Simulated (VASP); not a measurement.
# Ti2CCl2 in VASP: a series of runs

Runs on Ti2CCl2. Level: PBEsol+U. Tasks: single point.

Everything below comes from runs of VASP 6.6.1. Logs are shortened: lines on timing, memory, paths and dates and some standing lists are left out, and cuts for length are marked.

## 1. The structure

The cell holds a slab with vacuum, 10 atoms: a = 3.234 Å, b = 3.234 Å, c = 29.807 Å, α = 90.00°, β = 90.00°, γ = 120.00°.

## 2. Single point, PBEsol+U

INCAR

```
PREC = Accurate ; ENCUT = 520
EDIFF = 1E-6 ; ISMEAR = -1
SIGMA = 0.05 ; LREAL = False
LASPH = True ; NELM = 60
ALGO = Normal ; ISIF = 2
LWAVE = False ; LCHARG = False
LMAXMIX = 4 ; LDAU = True
LDAUTYPE = 2 ; LDAUL = -1 2 -1
LDAUU = 0 4 0 ; LDAUJ = 0 0 0
LDAUPRINT = 1 ; LDIPOL = True
IDIPOL = 3 ; DIPOL = 0.5 0.5 0.500
GGA = PS ; NBANDS = 53
```

KPOINTS

```
regular mesh
0
Gamma
  7 7 1
```

POSCAR

```
Ti2CCl2
1.0
    3.2337955393      0.0000000000      0.0000000000
   -1.6168977697      2.8005490877      0.0000000000
    0.0000000000      0.0000000000     29.8065792579
Cl Ti C
4 4 2
Direct
    0.3333333300      0.6666666600      0.2516222991
    0.6666666700      0.3333333400      0.4378077452
    0.3333333300      0.6666666600      0.5621922548
    0.6666666700      0.3333333400      0.7483777009
    0.6666666700      0.3333333400      0.3082159092
    0.3333333300      0.6666666600      0.3812141350
    0.6666666700      0.3333333400      0.6187858650
    0.3333333300      0.6666666600      0.6917840908
    0.0000000000      0.0000000000      0.3447150221
    0.0000000000      0.0000000000      0.6552849779
```

Potentials or basis: VASP PAW PBE potentials, release 64 (Cl, Ti_sv, C).

Started as:

```console
cat potpaw_PBE.64/Cl/POTCAR potpaw_PBE.64/Ti_sv/POTCAR potpaw_PBE.64/C/POTCAR > POTCAR
mpirun -np 1 vasp_std > vasp.out
```

OUTCAR:

```text
PREC = Accurate
   ENCUT = 520
   EDIFF = 1E-6
   ISMEAR = -1
   LREAL = False
   LASPH = True
   NELM = 60
   ISIF = 2
   GGA = PS

 ion  position               nearest neighbor table
   1  0.333  0.667  0.252-   5 2.52   5 2.52   5 2.52
   2  0.667  0.333  0.438-   6 2.52   6 2.52   6 2.52
   3  0.333  0.667  0.562-   7 2.52   7 2.52   7 2.52
   4  0.667  0.333  0.748-   8 2.52   8 2.52   8 2.52
   5  0.667  0.333  0.308-   9 2.16   9 2.16   9 2.16   1 2.52   1 2.52   1 2.52   6 2.87   6 2.87
                             6 2.87
   6  0.333  0.667  0.381-   9 2.16   9 2.16   9 2.16   2 2.52   2 2.52   2 2.52   5 2.87   5 2.87
                             5 2.87
   7  0.667  0.333  0.619-  10 2.16  10 2.16  10 2.16   3 2.52   3 2.52   3 2.52   8 2.87   8 2.87
                             8 2.87
   8  0.333  0.667  0.692-  10 2.16  10 2.16  10 2.16   4 2.52   4 2.52   4 2.52   7 2.87   7 2.87
                             7 2.87
   9  0.000  0.000  0.345-   5 2.16   6 2.16   5 2.16   6 2.16   5 2.16   6 2.16
  10  0.000  0.000  0.655-   8 2.16   7 2.16   8 2.16   7 2.16   8 2.16   7 2.16

  LATTYP: Found a hexagonal cell.
 ALAT       =     3.2337955393
 C/A-ratio  =     9.2172120642

  Lattice vectors:

 A1 = (   3.2337955393,   0.0000000000,   0.0000000000)
 A2 = (  -1.6168977697,   2.8005490877,   0.0000000000)
 A3 = (   0.0000000000,   0.0000000000,  29.8065792579)

Analysis of symmetry for initial positions (statically):
=====================================================================
 Subroutine PRICEL returns:
 Original cell was already a primitive cell.

 Routine SETGRP: Setting up the symmetry group for a
 hexagonal supercell.

 Subroutine GETGRP returns: Found 12 space group operations
 (whereof 12 operations were pure point group operations)
 out of a pool of 24 trial point group operations.

The static configuration has the point symmetry D_3d.

Analysis of symmetry for dynamics (positions and initial velocities):
=====================================================================
 Subroutine PRICEL returns:
 Original cell was already a primitive cell.

 Routine SETGRP: Setting up the symmetry group for a
 hexagonal supercell.

 Subroutine GETGRP returns: Found 12 space group operations
 (whereof 12 operations were pure point group operations)
 out of a pool of 24 trial point group operations.

The dynamic configuration has the point symmetry D_3d.

 Subroutine INISYM returns: Found 12 space group operations
 (whereof 12 operations are pure point group operations),
 and found     1 'primitive' translations

----------------------------------------------------------------------------------------

                                     Primitive cell

  volume of cell :     269.9404

  direct lattice vectors                    reciprocal lattice vectors
     3.233795539  0.000000000  0.000000000     0.309234145  0.178536417  0.000000000
    -1.616897770  2.800549088  0.000000000     0.000000000  0.357072834  0.000000000
     0.000000000  0.000000000 29.806579258     0.000000000  0.000000000  0.033549640

  length of vectors
     3.233795539  3.233795539 29.806579258     0.357072834  0.357072834  0.033549640

  position of ions in fractional coordinates (direct lattice)
     0.333333330  0.666666660  0.251622299
     0.666666670  0.333333340  0.437807745
     0.333333330  0.666666660  0.562192255
     0.666666670  0.333333340  0.748377701
     0.666666670  0.333333340  0.308215909
     0.333333330  0.666666660  0.381214135
     0.666666670  0.333333340  0.618785865
     0.333333330  0.666666660  0.691784091
[... 56 lines left out ...]
   dimension x,y,z NGXF=    48 NGYF=   48 NGZF=  448
   ions per type =               4   4   2
   NGX,Y,Z   is equivalent  to a cutoff of  12.34, 12.34, 12.49 a.u.
   NGXF,Y,Z  is equivalent  to a cutoff of  24.68, 24.68, 24.99 a.u.
 SYSTEM =  unknown system
   PREC   = accura    normal or accurate (medium, high low for compatibility)
   ISTART =      0    job   : 0-new  1-cont  2-samecut
   ICHARG =      2    charge: 1-file 2-atom 10-const
   ISPIN  =      1    spin polarized calculation?
   LNONCOLLINEAR =      F non collinear calculations
   LSORBIT =      F    spin-orbit coupling
   LASPH  =      T    aspherical Exc in radial PAW
   ENCUT  =  520.0 eV  38.22 Ry    6.18 a.u.   6.01  6.01 55.42*2*pi/ulx,y,z
   NELM   =     60;   NELMIN=  2; NELMDL= -5     # of ELM steps
   EDIFF  = 0.1E-05   stopping-criterion for ELM
   LREAL  =      F    real-space projection
[... 7 lines left out ...]
   TEBEG  =    0.0;   TEEND  =   0.0 temperature during run
   PSTRESS=    0.0 pullay stress
   NELECT =      84.0000    total number of electrons
   NUPDOWN=      -1.0000    fix difference up-down
   EMIN   =  10.00;   EMAX   =-10.00  energy-range for DOS
   EFERMI =   0.00;   METHOD = LEGACY
   ISMEAR =    -1;   SIGMA  =   0.05  broadening in eV -4-tet -1-fermi 0-gaus
   EFERMI_NEDOS =   21; number of points for ismear=-14 and -15
   IALGO  =     38    algorithm
   IMIX   =      4    mixing-type and parameters
     AMIX     =   0.40;   BMIX     =  1.00
     AMIX_MAG =   1.60;   BMIX_MAG =  1.00
  volume/ion in A,a.u.               =      26.99       182.16
  Fermi-wavevector in a.u.,A,eV,Ry     =   1.109376  2.096416 16.744885  1.230714
  Thomas-Fermi vector in A             =   2.245914
   LORBIT       =      0    0 simple, 1 ext, 2 COOP (PROOUT), +10 PAW based schemes
 LDA+U is selected, type is set to LDAUTYPE =  2
   angular momentum for each species LDAUL =    -1    2   -1
   U (eV)           for each species LDAUU =   0.0  4.0  0.0
   J (eV)           for each species LDAUJ =   0.0  0.0  0.0
   GGA     = PS    functional components
   LHFCALC =     F    Hartree Fock is set to
   AEXX    =    0.0000 exact exchange contribution
   IVDW    =     0    specifies the selected vdW correction
   LEPSILON=     F    determine dielectric tensor
   LRPA    =     F    only Hartree local field effects (RPA)
 non-spin polarized calculation
  energy-cutoff  :      520.00
  volume of cell :      269.94
 maximum number of plane-waves:      7350
   NGX = 13   NGY = 13   NGZ =111

 dipolmoment           0.000000      0.000000      0.000000 electrons x Angstroem

atom =   5  type =  2  l = 2

 onsite density matrix

spin component  1
[... 116 lines left out ...]
  o =  0.1542  v =  0.0000 -0.0000 -1.0000 -0.0000  0.0000  0.0000  0.0000  0.0000  0.0000  0.0000      0.0000  0.0000  0.0000  0.0000  0.0000  0.0000  0.0000  0.0000  0.0000  0.0000
  o =  0.1542  v =  0.0000  0.0000  0.0000  0.0000  0.0000  0.0000 -0.0000 -1.0000 -0.0000  0.0000      0.0000  0.0000  0.0000  0.0000  0.0000  0.0000  0.0000  0.0000  0.0000  0.0000
  o =  0.1847  v =  0.2078 -0.5333  0.0000 -0.8084  0.1371  0.0000  0.0000  0.0000  0.0000  0.0000      0.0000  0.0000  0.0000  0.0000  0.0000  0.0000  0.0000  0.0000  0.0000  0.0000
  o =  0.1847  v =  0.0000  0.0000  0.0000  0.0000  0.0000  0.2078 -0.5333  0.0000 -0.8084  0.1371      0.0000  0.0000  0.0000  0.0000  0.0000  0.0000  0.0000  0.0000  0.0000  0.0000
  o =  0.1847  v = -0.1371 -0.8084 -0.0000  0.5333  0.2078  0.0000  0.0000  0.0000  0.0000  0.0000      0.0000  0.0000  0.0000  0.0000  0.0000  0.0000  0.0000  0.0000  0.0000  0.0000
  o =  0.1847  v =  0.0000  0.0000  0.0000  0.0000  0.0000 -0.1371 -0.8084 -0.0000  0.5333  0.2078      0.0000  0.0000  0.0000  0.0000  0.0000  0.0000  0.0000  0.0000  0.0000  0.0000
  o =  0.1942  v = -0.8084 -0.1371 -0.0000 -0.2078 -0.5333  0.0000  0.0000  0.0000  0.0000  0.0000      0.0000  0.0000  0.0000  0.0000  0.0000  0.0000  0.0000  0.0000  0.0000  0.0000
  o =  0.1942  v =  0.0000  0.0000  0.0000  0.0000  0.0000 -0.8084 -0.1371 -0.0000 -0.2078 -0.5333      0.0000  0.0000  0.0000  0.0000  0.0000  0.0000  0.0000  0.0000  0.0000  0.0000
  o =  0.1942  v =  0.0000  0.0000  0.0000  0.0000  0.0000  0.5333 -0.2078  0.0000  0.1371 -0.8084      0.0000  0.0000  0.0000  0.0000  0.0000  0.0000  0.0000  0.0000  0.0000  0.0000
  o =  0.1942  v =  0.5333 -0.2078  0.0000  0.1371 -0.8084  0.0000  0.0000  0.0000  0.0000  0.0000      0.0000  0.0000  0.0000  0.0000  0.0000  0.0000  0.0000  0.0000  0.0000  0.0000

 number of electron      83.9999964 magnetization

 dipolmoment           0.000000      0.000000     -0.000000 electrons x Angstroem

 Free energy of the ion-electron system (eV)
  ---------------------------------------------------
  ext. energy  EPLUGINS =         0.00000000
  ---------------------------------------------------
  free energy    TOTEN  =       -62.93120918 eV

  energy without entropy =      -62.90249193  energy(sigma->0) =      -62.91685055

 E-fermi :   2.5795     XC(G=0):  -6.6069

 val. band max:        2.5381809679   @ k =   0.1429   0.1429   0.0000
 cond. band min:       2.6999692816   @ k =   0.1429   0.0000   0.0000
 fundamental gap:      0.1617883137
 Fermi energy:         2.5795339927

 k-point     1 :       0.0000    0.0000    0.0000
  band No.  band energies     occupation
      1     -55.9099      2.00000
      2     -55.9099      2.00000
      3     -55.8354      2.00000
      4     -55.8354      2.00000
      5     -32.4720      2.00000
      6     -32.4719      2.00000
[... 437 lines left out ...]
     52       4.8383      0.00000
     53       5.7827      0.00000

------------------------ aborting loop because EDIFF is reached ----------------------------------------

 vacuum level on the upper side and lower side of the slab       (xc-potential included)        -0.153        -0.153

  FORCE on cell =-STRESS in cart. coord.  units (eV):
  Direction    XX          YY          ZZ          XY          YZ          ZX
  --------------------------------------------------------------------------------------
  -------------------------------------------------------------------------------------
  Total        0.2589853      0.2589853      0.6633615     -0.0000000      0.0000000      0.0000000
  in kB        1.5371557      1.5371557      3.9372495     -0.0000000      0.0000000      0.0000000
  external PRESSURE =       2.3371870 kB  Pullay stress =       0.0000000 kB

 VOLUME and BASIS-vectors are now :
 -----------------------------------------------------------------------------
  energy-cutoff  :      520.00
  volume of cell :      269.94
      direct lattice vectors                 reciprocal lattice vectors
     3.233795539  0.000000000  0.000000000     0.309234145  0.178536417  0.000000000
    -1.616897770  2.800549088  0.000000000     0.000000000  0.357072834  0.000000000
     0.000000000  0.000000000 29.806579258     0.000000000  0.000000000  0.033549640

 POSITION                                       TOTAL-FORCE (eV/Angst)
 -----------------------------------------------------------------------------------
     -0.00000      1.86703      7.50000         0.000000     -0.000000      0.090256
      1.61690      0.93352     13.04955        -0.000000     -0.000000     -0.088099
     -0.00000      1.86703     16.75703        -0.000000     -0.000000      0.088099
      1.61690      0.93352     22.30658        -0.000000      0.000000     -0.090256
      1.61690      0.93352      9.18686        -0.000000      0.000000     -0.403153
     -0.00000      1.86703     11.36269         0.000000      0.000000      0.404393
      1.61690      0.93352     18.44389        -0.000000     -0.000000     -0.404393
     -0.00000      1.86703     20.61972         0.000000      0.000000      0.403153
      0.00000      0.00000     10.27478        -0.000000     -0.000000     -0.001246
      0.00000      0.00000     19.53180        -0.000000     -0.000000      0.001246
 -----------------------------------------------------------------------------------
    total drift:                                0.000000     -0.000000     -0.000000

  FREE ENERGIE OF THE ION-ELECTRON SYSTEM (eV)
  ---------------------------------------------------
  free  energy   TOTEN  =       -62.9312091812 eV

  energy  without entropy=      -62.9024919251  energy(sigma->0) =      -62.91685055

 vacuum level on the upper side and lower side of the slab         6.678         6.678
```

It took 2.6 min on 1 thread of Intel Xeon Platinum 8375C at 2.90GHz (Ice Lake), shared host; peak memory 0.4 GiB.

What came out:

- Free energy: -62.9312 eV
- Largest force: 0.404 eV/Å
- Band gap on the k mesh: none (metal or under the smearing width)

Forces in eV/Å, atoms in the order of the input:
```
Cl   0.000  0.000  0.090
Cl   0.000  0.000 -0.088
Cl   0.000  0.000  0.088
Cl   0.000  0.000 -0.090
Ti   0.000  0.000 -0.403
Ti   0.000  0.000  0.404
Ti   0.000  0.000 -0.404
Ti   0.000  0.000  0.403
C    0.000  0.000 -0.001
C    0.000  0.000  0.001
```

Eigenvalues of the final occupation matrices:
```
    site  spin  trace               eigenvalues
site 5 d     1   0.91  0.15 0.18 0.18 0.19 0.19
site 5 d     2   0.91  0.15 0.18 0.18 0.19 0.19
site 6 d     1   0.91  0.15 0.18 0.18 0.19 0.19
site 6 d     2   0.91  0.15 0.18 0.18 0.19 0.19
site 7 d     1   0.91  0.15 0.18 0.18 0.19 0.19
site 7 d     2   0.91  0.15 0.18 0.18 0.19 0.19
site 8 d     1   0.91  0.15 0.18 0.18 0.19 0.19
site 8 d     2   0.91  0.15 0.18 0.18 0.19 0.19
```

Caveat: the PAW data sets were made with another functional, which shifts forces and pressure a little; U without spin polarisation on a metal has little footing.

## 3. Single point, PBEsol+U

INCAR, as its differences from that of step 2:

```diff
@@ -8,3 +8,3 @@
 LDAUTYPE = 2 ; LDAUL = -1 2 -1
-LDAUU = 0 4 0 ; LDAUJ = 0 0 0
+LDAUU = 0 5 0 ; LDAUJ = 0 0 0
 LDAUPRINT = 1 ; LDIPOL = True
```

KPOINTS is that of step 2.

POSCAR is that of step 2.

Potentials or basis: VASP PAW PBE potentials, release 64 (Cl, Ti_sv, C).

Started as:

```console
cat potpaw_PBE.64/Cl/POTCAR potpaw_PBE.64/Ti_sv/POTCAR potpaw_PBE.64/C/POTCAR > POTCAR
mpirun -np 1 vasp_std > vasp.out
```

It took 2.5 min on 1 thread of Intel Xeon Platinum 8375C at 2.90GHz (Ice Lake), shared host; peak memory 0.39 GiB.

Results (log left out):

* Free energy: -59.9751 eV
* Largest force: 0.463 eV/Å
* Band gap on the k mesh: none (metal or under the smearing width)

Forces in eV/Å, atoms in the order of the input:
```
Cl   0.000  0.000  0.001
Cl   0.000  0.000  0.001
Cl   0.000  0.000 -0.001
Cl   0.000  0.000 -0.001
Ti   0.000  0.000 -0.461
Ti   0.000  0.000  0.463
Ti   0.000  0.000 -0.463
Ti   0.000  0.000  0.461
C    0.000  0.000 -0.001
C    0.000  0.000  0.001
```

Levels at points of the mesh, in eV from the Fermi level:
```
           k point  band 38  band 39  band 40  band 41  band 42  band 43  band 44  band 45  band 46  band 47
(0.00, 0.00, 0.00)    -2.45    -2.44    -2.44    -0.23    -0.23    -0.23    -0.23     0.51     0.54     1.49
```

Eigenvalues of the final occupation matrices:
```tsv
site	spin	trace	eigenvalues
site 5 d	1	0.89	0.15 0.18 0.18 0.19 0.19
site 5 d	2	0.89	0.15 0.18 0.18 0.19 0.19
site 6 d	1	0.89	0.15 0.18 0.18 0.19 0.19
site 6 d	2	0.89	0.15 0.18 0.18 0.19 0.19
site 7 d	1	0.89	0.15 0.18 0.18 0.19 0.19
site 7 d	2	0.89	0.15 0.18 0.18 0.19 0.19
site 8 d	1	0.89	0.15 0.18 0.18 0.19 0.19
site 8 d	2	0.89	0.15 0.18 0.18 0.19 0.19
```

Caveat: the PAW data sets were made with another functional, which shifts forces and pressure a little; U without spin polarisation on a metal has little footing.

## 4. Single point, PBEsol+U

INCAR, as its differences from that of step 3:

```diff
@@ -8,3 +8,3 @@
 LDAUTYPE = 2 ; LDAUL = -1 2 -1
-LDAUU = 0 5 0 ; LDAUJ = 0 0 0
+LDAUU = 0 6 0 ; LDAUJ = 0 0 0
 LDAUPRINT = 1 ; LDIPOL = True
```

KPOINTS is that of step 3.

POSCAR is that of step 3.

Started as:

```console
cat potpaw_PBE.64/Cl/POTCAR potpaw_PBE.64/Ti_sv/POTCAR potpaw_PBE.64/C/POTCAR > POTCAR
mpirun -np 1 vasp_std > vasp.out
```

It took 2.6 min on 1 thread of Intel Xeon Platinum 8375C at 2.90GHz (Ice Lake), shared host; peak memory 0.4 GiB.

It converged, with:

```
Free energy            : -57.0641 eV
Largest force          : 0.522 eV/Å
Band gap on the k mesh : none (metal or under the smearing width)
```

Forces on the atoms (eV/Å):
```
Cl   0.000  0.000 -0.090
Cl   0.000  0.000  0.092
Cl   0.000  0.000 -0.092
Cl   0.000  0.000  0.090
Ti   0.000  0.000 -0.521
Ti   0.000  0.000  0.522
Ti   0.000  0.000 -0.522
Ti   0.000  0.000  0.521
C    0.000  0.000 -0.001
C    0.000  0.000  0.001
```

Levels at points of the mesh, in eV from the Fermi level:
```tsv
k point	band 38	band 39	band 40	band 41	band 42	band 43	band 44	band 45	band 46	band 47
(0.00, 0.00, 0.00)	-2.52	-2.51	-2.51	-0.22	-0.22	-0.22	-0.22	0.55	0.57	1.51
```

Eigenvalues of the final occupation matrices:
```csv
site,spin,trace,eigenvalues
site 5 d,1,0.88,0.15 0.18 0.18 0.19 0.19
site 5 d,2,0.88,0.15 0.18 0.18 0.19 0.19
site 6 d,1,0.88,0.15 0.18 0.18 0.19 0.19
site 6 d,2,0.88,0.15 0.18 0.18 0.19 0.19
site 7 d,1,0.88,0.15 0.18 0.18 0.19 0.19
site 7 d,2,0.88,0.15 0.18 0.18 0.19 0.19
site 8 d,1,0.88,0.15 0.18 0.18 0.19 0.19
site 8 d,2,0.88,0.15 0.18 0.18 0.19 0.19
```

Caveat: the PAW data sets were made with another functional, which shifts forces and pressure a little; U without spin polarisation on a metal has little footing.

## 5. The runs side by side

| U | gap on the mesh (eV) | largest force (eV/Å) |
| --- | --- | --- |
| Ti d U = 4 eV | none | 0.40 |
| Ti d U = 5 eV | none | 0.46 |
| Ti d U = 6 eV | none | 0.52 |

Alike in all rows: task single point; level PBEsol+U; potentials or basis VASP PAW PBE potentials, release 64 (Cl, Ti_sv, C); no spin polarisation; cell as given; k mesh 7 × 7 × 1; cutoff (eV) 520; smearing fermi-dirac 0.05 eV.

Every run on the cell as given and a fine mesh finds a metal.

Caveats: the PAW data sets were made with another functional, which shifts forces and pressure a little; U without spin polarisation on a metal has little footing.

Total energies depend on the potentials used, so only differences within one code and one set of settings carry meaning.
